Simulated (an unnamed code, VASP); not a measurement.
**ScCu: VASP beside the unnamed code**

Aim: how closely do two programs agree when they are given the same cell, functional and k mesh? The cell is taken from a series of runs on this material, whose earlier steps may have relaxed, scaled, displaced or heated it; both programs get it as it stands.

Calculated with the unnamed code; plane waves, with VASP 6.6.1 beside it; PBE.

## 1. Set-up

It takes space group Pm-3m (No. 221, cubic). Conventional cell: a = 3.256 Å, b = 3.256 Å, c = 3.256 Å, α = 90.00°, β = 90.00°, γ = 90.00°. Nearest to Sc lie 8 Cu at 2.82 Å. Nearest to Cu lie 8 Sc at 2.82 Å. Farther neighbours are not listed.

## 2. VASP: single point, PBE

With cell and atoms fixed, the geometry can't cause a difference; cores, projectors, grids and the points listed under the comparison can.

Lines of VASP's logs that name or quote its potential files are left out.

INCAR reads:

```
PREC = Accurate
ENCUT = 520
EDIFF = 1E-7
ISMEAR = -1
SIGMA = 0.1
LREAL = False
LASPH = True
NELM = 150
ALGO = Normal
ISIF = 2
LWAVE = False
LCHARG = False
ISPIN = 2
MAGMOM = 0 0.327
LORBIT = 11
NUPDOWN = 0.327
LMAXMIX = 4
GGA = PE
NBANDS = 22
```

POSCAR reads:

```
ScCu
1.0
    3.2560000000      0.0000000000      0.0000000000
    0.0000000000      3.2560000000      0.0000000000
    0.0000000000      0.0000000000      3.2560000000
Sc Cu
1 1
Direct
    0.5000000000      0.5000000000      0.5000000000
    0.0000000000      0.0000000000      0.0000000000
```

KPOINTS reads:

```
regular mesh
0
Gamma
  7 7 7
```

Potentials, in the order of the species: Sc_sv and Cu (PBE family, release 64).

The run is started by

```bash
$ mpirun -np 1 vasp_std > vasp.out
```

Numbers of over 12 decimals in the logs are rounded to 6 here.

Output:

```text
[banner, memory and clock lines left out]
POSCAR found type information on POSCAR ScCu
 POSCAR found :  2 types and       2 ions
 LDA part: xc-table for (Slater+PW92), standard interpolation
 POSCAR, INCAR and KPOINTS ok, starting setup
 FFT: planning ... GRIDC
 FFT: planning ... GRID_SOFT
 FFT: planning ... GRID
 WAVECAR not read
 entering main loop
N       E                     dE             d eps       ncg     rms          rms(c)
DAV:   1     0.202847161049E+03    0.20285E+03   -0.10630E+04  1848   0.131E+03
DAV:   2    -0.258400930361E+01   -0.20543E+03   -0.19767E+03  1760   0.335E+02
DAV:   3    -0.123034578589E+02   -0.97194E+01   -0.94695E+01  2074   0.932E+01
DAV:   4    -0.124779147186E+02   -0.17446E+00   -0.17439E+00  2254   0.132E+01
DAV:   5    -0.124803470603E+02   -0.24323E-02   -0.24323E-02  2246   0.138E+00    0.120E+01
DAV:   6    -0.121476948274E+02    0.33265E+00   -0.15881E+01  2138   0.805E+01    0.760E+00
DAV:   7    -0.105637624359E+02    0.15839E+01   -0.42521E+00  2226   0.374E+01    0.148E+00
DAV:   8    -0.105350317642E+02    0.28731E-01   -0.16892E-01  2742   0.351E+00    0.106E+00
DAV:   9    -0.105309051349E+02    0.41266E-02   -0.11429E-01  2400   0.670E+00    0.754E-01
DAV:  10    -0.105194108311E+02    0.11494E-01   -0.27714E-02  2434   0.318E+00    0.710E-02
DAV:  11    -0.105195242603E+02   -0.11343E-03   -0.76645E-04  2812   0.319E-01    0.452E-02
DAV:  12    -0.105194963579E+02    0.27902E-04   -0.51202E-05  2636   0.122E-01    0.183E-02
DAV:  13    -0.105194903051E+02    0.60528E-05   -0.19194E-05  2854   0.709E-02    0.368E-03
DAV:  14    -0.105194904426E+02   -0.13759E-06   -0.13857E-06  2626   0.914E-03    0.308E-03
DAV:  15    -0.105194903810E+02    0.61629E-07   -0.72592E-08  1088   0.523E-03
   1 F= -.10519490E+02 E0= -.10488182E+02  d E =-.626163E-01  mag=     0.3270
```

OUTCAR, selected parts (step 2):

```text
 ion  position               nearest neighbor table
   1  0.500  0.500  0.500-   2 2.82   2 2.82   2 2.82   2 2.82   2 2.82   2 2.82   2 2.82   2 2.82

   2  0.000  0.000  0.000-   1 2.82   1 2.82   1 2.82   1 2.82   1 2.82   1 2.82   1 2.82   1 2.82

The overall configuration has the point symmetry O_h .

----------------------------------------------------------------------------------------

  volume of cell :      34.5186

  direct lattice vectors                    reciprocal lattice vectors
     3.256000000  0.000000000  0.000000000     0.307125307  0.000000000  0.000000000
     0.000000000  3.256000000  0.000000000     0.000000000  0.307125307  0.000000000
     0.000000000  0.000000000  3.256000000     0.000000000  0.000000000  0.307125307

 Following reciprocal coordinates:
            Coordinates               Weight
  0.000000  0.000000  0.000000      1.000000
  0.142857  0.000000  0.000000      6.000000
  0.285714  0.000000  0.000000      6.000000
  0.428571  0.000000  0.000000      6.000000
  0.142857  0.142857  0.000000     12.000000
  0.285714  0.142857  0.000000     24.000000
  0.428571  0.142857  0.000000     24.000000
  0.285714  0.285714  0.000000     12.000000
  0.428571  0.285714  0.000000     24.000000
  0.428571  0.428571  0.000000     12.000000
  0.142857  0.142857  0.142857      8.000000
  0.285714  0.142857  0.142857     24.000000
  0.428571  0.142857  0.142857     24.000000
  0.285714  0.285714  0.142857     24.000000
  0.428571  0.285714  0.142857     48.000000
  0.428571  0.428571  0.142857     24.000000
[...]
3     -22.6495      1.00000
      4     -22.6463      1.00000
      5       0.3165      1.00000
      6       2.0511      1.00000
      7       2.1161      1.00000
      8       2.3807      1.00000
      9       2.4058      1.00000
     10       2.4994      1.00000
     11       5.5875      0.16147
     12       6.1868      0.00048
     13       7.2539      0.00000
     14       7.3557      0.00000
     15       8.2258      0.00000
     16      10.6154      0.00000
     17      13.4119      0.00000
     18      13.6653      0.00000
     19      18.7572      0.00000
     20      19.4324      0.00000
     21      20.9759      0.00000
     22      21.0510      0.00000

 k-point    13 :       0.4286    0.1429    0.1429
  band No.  band energies     occupation
      1     -44.0746      1.00000
      2     -22.8286      1.00000
      3     -22.6416      1.00000
      4     -22.6392      1.00000
      5       1.3157      1.00000
      6       2.0546      1.00000
      7       2.1519      1.00000
      8       2.3231      1.00000
      9       2.4632      1.00000
     10       2.8412      1.00000
     11       4.1181      1.00000
     12       6.3203      0.00013
     13       6.6643      0.00000
     14       7.6167      0.00000
     15       8.3575      0.00000
     16       9.9035      0.00000
     17      14.5732      0.00000
     18      14.9431      0.00000
     19      17.1697      0.00000
     20      17.5508      0.00000
     21      20.7596      0.00000
     22      20.9342      0.00000

 k-point    14 :       0.2857    0.2857    0.1429
  band No.  band energies     occupation
      1     -44.0731      1.00000
      2     -22.7448      1.00000
      3     -22.7376      1.00000
      4     -22.6386      1.00000
      5       0.9938      1.00000
      6       2.0459      1.00000
      7       2.2951      1.00000
      8       2.3539      1.00000
      9       2.3649      1.00000
     10       2.4349      1.00000
     11       5.7136      0.05173
     12       5.9315      0.00614
     13       7.0773      0.00000
     14       7.5500      0.00000
     15       7.9761      0.00000
     16      10.8844      0.00000
     17      12.1099      0.00000
     18      14.2681      0.00000
     19      16.7748      0.00000
     20      19.6294      0.00000
     21      19.9012      0.00000
     22      21.1771      0.00000

 k-point    15 :       0.4286    0.2857    0.1429
  band No.  band energies     occupation
      1     -44.0660      1.00000
      2     -22.8148      1.00000
      3     -22.7316      1.00000
      4     -22.6311      1.00000
      5       1.5802      1.00000
      6       1.9086      1.00000
      7       2.2501      1.00000
      8       2.3151      1.00000
      9       2.4294      1.00000
     10       3.0851      1.00000
     11       4.6192      0.99968
     12       6.0202      0.00254
     13       6.9126      0.00000
     14       8.0457      0.00000
     15       8.2118      0.00000
     16      10.0164      0.00000
     17      12.6911      0.00000
     18      14.7997      0.00000
     19      15.2181      0.00000
     20      17.9973      0.00000
     21      19.6013      0.00000
     22      22.3400      0.00000

------------------------ aborting loop because EDIFF is reached ----------------------------------------

  FORCE on cell =-STRESS in cart. coord.  units (eV):
  Direction    XX          YY          ZZ          XY          YZ          ZX
  --------------------------------------------------------------------------------------
  augment   123.72968   123.72968   123.72968     0.00000    -0.00000    -0.00000
  -------------------------------------------------------------------------------------
  Total        0.1942238      0.1942238      0.1942238     -0.0000000     -0.0000000     -0.0000000
  in kB        9.0148783      9.0148783      9.0148783     -0.0000000     -0.0000000     -0.0000000
  external PRESSURE =       9.0148783 kB  Pullay stress =       0.0000000 kB

 VOLUME and BASIS-vectors are now :
 -----------------------------------------------------------------------------
  energy-cutoff  :      520.00
  volume of cell :       34.52
      direct lattice vectors                 reciprocal lattice vectors
     3.256000000  0.000000000  0.000000000     0.307125307  0.000000000  0.000000000
     0.000000000  3.256000000  0.000000000     0.000000000  0.307125307  0.000000000
     0.000000000  0.000000000  3.256000000     0.000000000  0.000000000  0.307125307

 POSITION                                       TOTAL-FORCE (eV/Angst)
 -----------------------------------------------------------------------------------
      1.62800      1.62800      1.62800         0.000000      0.000000      0.000000
      0.00000      0.00000      0.00000         0.000000      0.000000      0.000000
 -----------------------------------------------------------------------------------
    total drift:                                0.000000      0.000000     -0.000000

  FREE ENERGIE OF THE ION-ELECTRON SYSTEM (eV)
  ---------------------------------------------------
  free  energy   TOTEN  =       -10.5194903810 eV

  energy  without entropy=      -10.4568740641  energy(sigma->0) =      -10.48818222

 total charge
# of ion       s       p       d       tot
------------------------------------------
    1        2.250   6.148   1.000   9.398
    2        0.532   0.340   9.098   9.969
--------------------------------------------------
tot          2.782   6.488  10.097  19.367

 magnetization (x)
# of ion       s       p       d       tot
------------------------------------------
    1        0.007   0.016   0.127   0.151
    2        0.002   0.030   0.026   0.058
--------------------------------------------------
tot          0.010   0.046   0.153   0.209

[... 5 further parts left out ...]
```

The run ends at a pressure of 0.90 GPa.

## 3. The unnamed code: single point, PBE

The unnamed code runs on its default PAW (the set named soft_2) files.

The same cell, functional, mesh and smearing now go to the unnamed code.

input.yaml reads:

```yaml
crystal:
  lattice:
    - [3.256, 0.0, 0.0]
    - [0.0, 3.256, 0.0]
    - [0.0, 0.0, 3.256]
  atoms:
    - { symbol: Sc, position: [0.5, 0.5, 0.5] }
    - { symbol: Cu, position: [0.0, 0.0, 0.0], spin: 0.327 }
magnetization:
  spin_polarized: true
  initial_magnetization: 0.327
  spin_locking: { lock_magnetization: hard }
kpoints:
  mp_grid: { grid: [7, 7, 7] }
hamiltonian:
  xc: pbe
scf:
  occupations: { method: fermi_dirac, width: 0.1 }
  max_iter: 120
  convergence: { dr2_threshold: 1.0e-08 }
basis:
  ecutwfc: 420.0
```

The run is started by

```bash
$ dft run input.yaml --threads 1 --pin off --max-ram 2048MiB --backend cpu --events-out ev --progress --plain --runs-dir out
```

Output:

```text
Engine: dft, x86_64-unknown-linux-gnu
Pseudopotentials: kind: paw
Pseudopotential: Sc, paw, valence charge 11, recommended cutoff 420 eV (normal), Sc.paw
Pseudopotential: Cu, paw, valence charge 19, recommended cutoff 420 eV (normal), Cu.paw
Functional definition: PBE
  parameter kappa = 0.804
  parameter beta = 0.066725
  exchange = pbe_x(kappa = kappa, mu = beta*pi^2/3)
  correlation = pbe_c(beta = beta)
Crystal: 2 atoms, lattice volume = 34.519 Å³
Basis set: ecut = 420 eV, 691 PW (Γ)
Bands: 20, of which v1, the nominal top of the filled ones, is band 15 counted from 1 (14 counted from 0)
Symmetry: 48 space group operations
Space group: Pm-3m (ITA 221), of the structure as read, at distance tolerance 3.3e-5 Å
Magnetic group: BNS 221.92 (UNI 1594), of the structure as read, at distance tolerance 3.3e-5 Å
k-points: 20 of 343
Non-local potential: Sc, projectors of the file, l = 0: 3, l = 1: 2, l = 2: 3, l = 3: 1
Non-local potential: Cu, projectors of the file, l = 0: 3, l = 1: 2, l = 2: 3, l = 3: 1
PAW form: soft (Blöchl's): semilocal exchange-correlation on the pseudo side does not see the compensation charge
PAW one-centre angular grid: Sc, 590 points (default); XC on 64 Gauss nodes
PAW one-centre angular grid: Cu, 590 points (default); XC on 64 Gauss nodes
Initial density: superposition of atomic densities (chi_scale 0.1, normalization cell)
Starting moments: Σ|m| = 0.327 μB on 1 of 2 sites
Initial wavefunctions: pseudopotential atomic-orbital guess
Functional: x = pbe(κ = 0.804, μ = 0.219515), c = pbe(β = 0.066725)
SCF iter   1: F=—  HF=-8764.103261 eV  |F-HF|=—  |Δ(HF+E_count)|=         —  Δρ=1.84e-1 (↑1.84e-1 ↓1.79e-1)  dr2=3.47e1  dr2_m=3.64e-3  M=0.327 μB ∫|m|=0.328 μB  β_m=0.30  ethr=3.10e-3  ⟨swp⟩=3.5  Hψ=2932  notcnv=0
preconditioner: auto → none  [metal: Δε(μ)=0.023 eV  Ē_g=4.237 eV  σ=0.100 eV  W_gap=0.06  n_scr=6 (ndim 8)  ℏωp=23.6 eV  f_vac=0.000  D(μ)=2.75/eV (n_scr^D=26)  sad-step TF]
SCF iter   2: F=—  HF=-8763.381666 eV  |F-HF|=—  |Δ(HF+E_count)|=   7.22e-1  Δρ=1.00e-1 (↑5.74e-2 ↓1.00e-1)  dr2=4.95e0  dr2_m=1.62e-1  M=0.327 μB ∫|m|=0.327 μB  β_m=0.25  ethr=3.10e-3  ⟨swp⟩=3.0  Hψ=2294  notcnv=0
SCF iter   3: F=—  HF=-8761.752668 eV  |F-HF|=—  |Δ(HF+E_count)|=    1.63e0  Δρ=3.65e-2 (↑1.22e-2 ↓3.65e-2)  dr2=4.69e-1  dr2_m=8.45e-2  M=0.327 μB ∫|m|=0.327 μB  β_m=0.40  ethr=3.10e-3  ⟨swp⟩=2.0  Hψ=1920  notcnv=0
SCF iter   4: F=—  HF=-8761.603045 eV  |F-HF|=—  |Δ(HF+E_count)|=   1.50e-1  Δρ=2.82e-2 (↑2.82e-2 ↓1.35e-2)  dr2=5.31e-1  dr2_m=1.78e-2  M=0.327 μB ∫|m|=0.327 μB  β_m=0.39  ethr=1.56e-3  ⟨swp⟩=2.9  Hψ=1873  notcnv=0
SCF iter   5: F=—  HF=-8761.545197 eV  |F-HF|=—  |Δ(HF+E_count)|=   5.78e-2  Δρ=9.82e-3 (↑9.82e-3 ↓1.65e-3)  dr2=2.91e-2  dr2_m=8.48e-3  M=0.327 μB ∫|m|=0.327 μB  β_m=0.54  ethr=1.56e-3  ⟨swp⟩=2.0  Hψ=1068  notcnv=0
SCF iter   6: F=—  HF=-8761.547611 eV  |F-HF|=—  |Δ(HF+E_count)|=   2.41e-3  Δρ=6.19e-3 (↑3.18e-3 ↓6.19e-3)  dr2=2.38e-2  dr2_m=7.26e-4  M=0.327 μB ∫|m|=0.327 μB  β_m=0.59  ethr=9.68e-5  ⟨swp⟩=2.0  Hψ=1327  notcnv=0
SCF iter   7: F=—  HF=-8761.546413 eV  |F-HF|=—  |Δ(HF+E_count)|=   1.20e-3  Δρ=4.09e-3 (↑2.28e-3 ↓4.09e-3)  dr2=1.20e-2  dr2_m=2.63e-4  M=0.327 μB ∫|m|=0.327 μB  β_m=0.80  ethr=7.94e-5  ⟨swp⟩=1.0  Hψ=880  notcnv=0
SCF iter   8: F=—  HF=-8761.545174 eV  |F-HF|=—  |Δ(HF+E_count)|=   1.24e-3  Δρ=1.59e-3 (↑9.63e-4 ↓1.59e-3)  dr2=2.06e-3  dr2_m=3.17e-5  M=0.327 μB ∫|m|=0.327 μB  β_m=0.90  ethr=4.00e-5  ⟨swp⟩=1.0  Hψ=800  notcnv=0
SCF iter   9: F=—  HF=-8761.544903 eV  |F-HF|=—  |Δ(HF+E_count)|=   2.71e-4  Δρ=2.93e-4 (↑2.16e-4 ↓2.93e-4)  dr2=7.88e-5  dr2_m=4.83e-7  M=0.327 μB ∫|m|=0.327 μB  β_m=0.95  ethr=6.87e-6  ⟨swp⟩=1.2  Hψ=848  notcnv=0
SCF iter  10: F=—  HF=-8761.544892 eV  |F-HF|=—  |Δ(HF+E_count)|=   1.09e-5  Δρ=2.38e-5 (↑2.38e-5 ↓2.28e-5)  dr2=5.08e-7  dr2_m=2.22e-9  M=0.327 μB ∫|m|=0.327 μB  β_m=0.97  ethr=2.63e-7  ⟨swp⟩=1.5  Hψ=881  notcnv=0
SCF iter  11: F=—  HF=-8761.544899 eV  |F-HF|=—  |Δ(HF+E_count)|=   6.82e-6  Δρ=1.47e-6 (↑1.47e-6 ↓1.29e-6)  dr2=1.79e-9  dr2_m=5.96e-11  M=0.327 μB ∫|m|=0.327 μB  β_m=0.99  ethr=3.33e-11  ⟨swp⟩=1.9  Hψ=2239  notcnv=0
SCF iter  12: F=-8761.544899 eV  HF=-8761.544899 eV  |F-HF|=5.46e-12  |Δ(HF+E_count)|=  3.09e-11  Δρ=1.85e-7 (↑9.67e-8 ↓1.85e-7)  dr2=1.26e-11  dr2_m=2.89e-12  M=0.327 μB ∫|m|=0.327 μB  ethr=5.96e-12  ⟨swp⟩=2.0  Hψ=1545  notcnv=0
SCF 1 converged in 12 iterations: F = -8761.544899 eV  dr2 = 1.26e-11
  greatest PAW one-centre occupation: 1.000 electrons in one spin orbital (limit 2), on the Cu atom at site 1 (counted from 0), in its partial waves of l = 0
SCF converged after 12 iterations
Stability checked in part: among states of this total moment the steps that led to this state did not find it unstable. No probe was made; neither looks for a lower state of another moment (fixed_total_moment; see scf.lower_state_search)
Magnetization: 0.3270 μB (15.1635 up, 14.8365 down)
Absolute magnetization: 0.3277 μB (∫|ρ↑−ρ↓|, with the PAW one-centre terms)
Spin contamination: 0.0002 ħ² per cell (⟨S²⟩ above its minimum at these occupations)
Per-site moments (μB) at R_I (Å): [(0.134445, 1.163159), (0.068897, 1.163159)]
Free energy (F): -8761.544899 eV
Harris-Foulkes:  -8761.544899 eV  (|F-HF|=5.46e-12)
Internal energy: -8761.483064 eV  (E = F + TS)
E sigma→0 (E₀):  -8761.513981 eV
Entropy (-TS):   -0.061835 eV (-30.917 meV/atom)
Fermi energy:    12.639775 (↑ 12.734278, ↓ 12.545273) eV
--- Per-component energies (eV) ---
  E_band       = -579.618620
  E_kinetic    = 560.863360
  E_local      = -5629.284306  (includes V_loc(G=0)·N_el)
  E_nonlocal   = 467.123572
  E_hartree    = 2413.966817
  E_xc         = -194.471820
  E_vxc        = -245.460800  (∫ρ·V_xc dr)
  E_paw        = -2614.397814  (= ΣΔE_a)
  E_vpaw       = -560.794664  (= ΣTr[D̂ρ^β])
  E_aug_tail   = 0.000244  (compensation charges beyond the density's cutoff)
  E_ewald      = -3765.283118
  E_smearing   = -0.061835  (= −TS)
  E_closure    = -0.000000  (closes the sum)
  Σ components = -8761.544899   (vs F -8761.544899, Δ=0.00e0)
```

Elapsed: 2.1 s, on 1 thread of Intel Xeon Platinum 8259CL at 2.50GHz (Skylake/Cascade Lake), shared host; peak memory 0.34 GiB.

## 4. Side by side

Known differences besides the potentials themselves: the data sets hold 30 valence electrons in the unnamed code (on its default PAW (the set named soft_2) files) and 22 in VASP; the cutoff is 420 eV in the unnamed code and 520 eV in VASP; site moments are counted in spheres of each program's own size. Total energies have different zeros and are not compared.

The two programs side by side:

| quantity | unnamed code | VASP | difference |
| --- | --- | --- | --- |
| total moment, fixed by the input (μB) | 0.33 | 0.33 | 0.00 |
| moment on Sc1 (μB) | 0.13 | 0.15 | -0.02 |
| moment on Cu2 (μB) | 0.07 | 0.06 | +0.01 |

## 5. Summary of results

```yaml
difference_in_moment_on_sc1_single_point_pbe: -0.017 μB
```

The difference in moment on Sc1 is -0.017 μB (single point, PBE). The data sets hold unlike numbers of valence electrons (30 in the unnamed code and 22 in VASP), so part of the differences may come from the potentials. How closely two codes agree says nothing of how well the functional describes the real material.

[Lines on the potential files, build, host, timing and source positions are cut from VASP's logs without a mark.]

[Logs are printed without paths, hosts, clocks, repeated set-up lines and the standing remarks that a program may print on its own settings, such as how far it seeks lower states.]

[Hosts, paths, dates, database ids (printed as entryN), source tags and the programs' standing remarks are cut or masked in the printed files.]

[VASP runs that did not converge can be left out without a line of their own.]
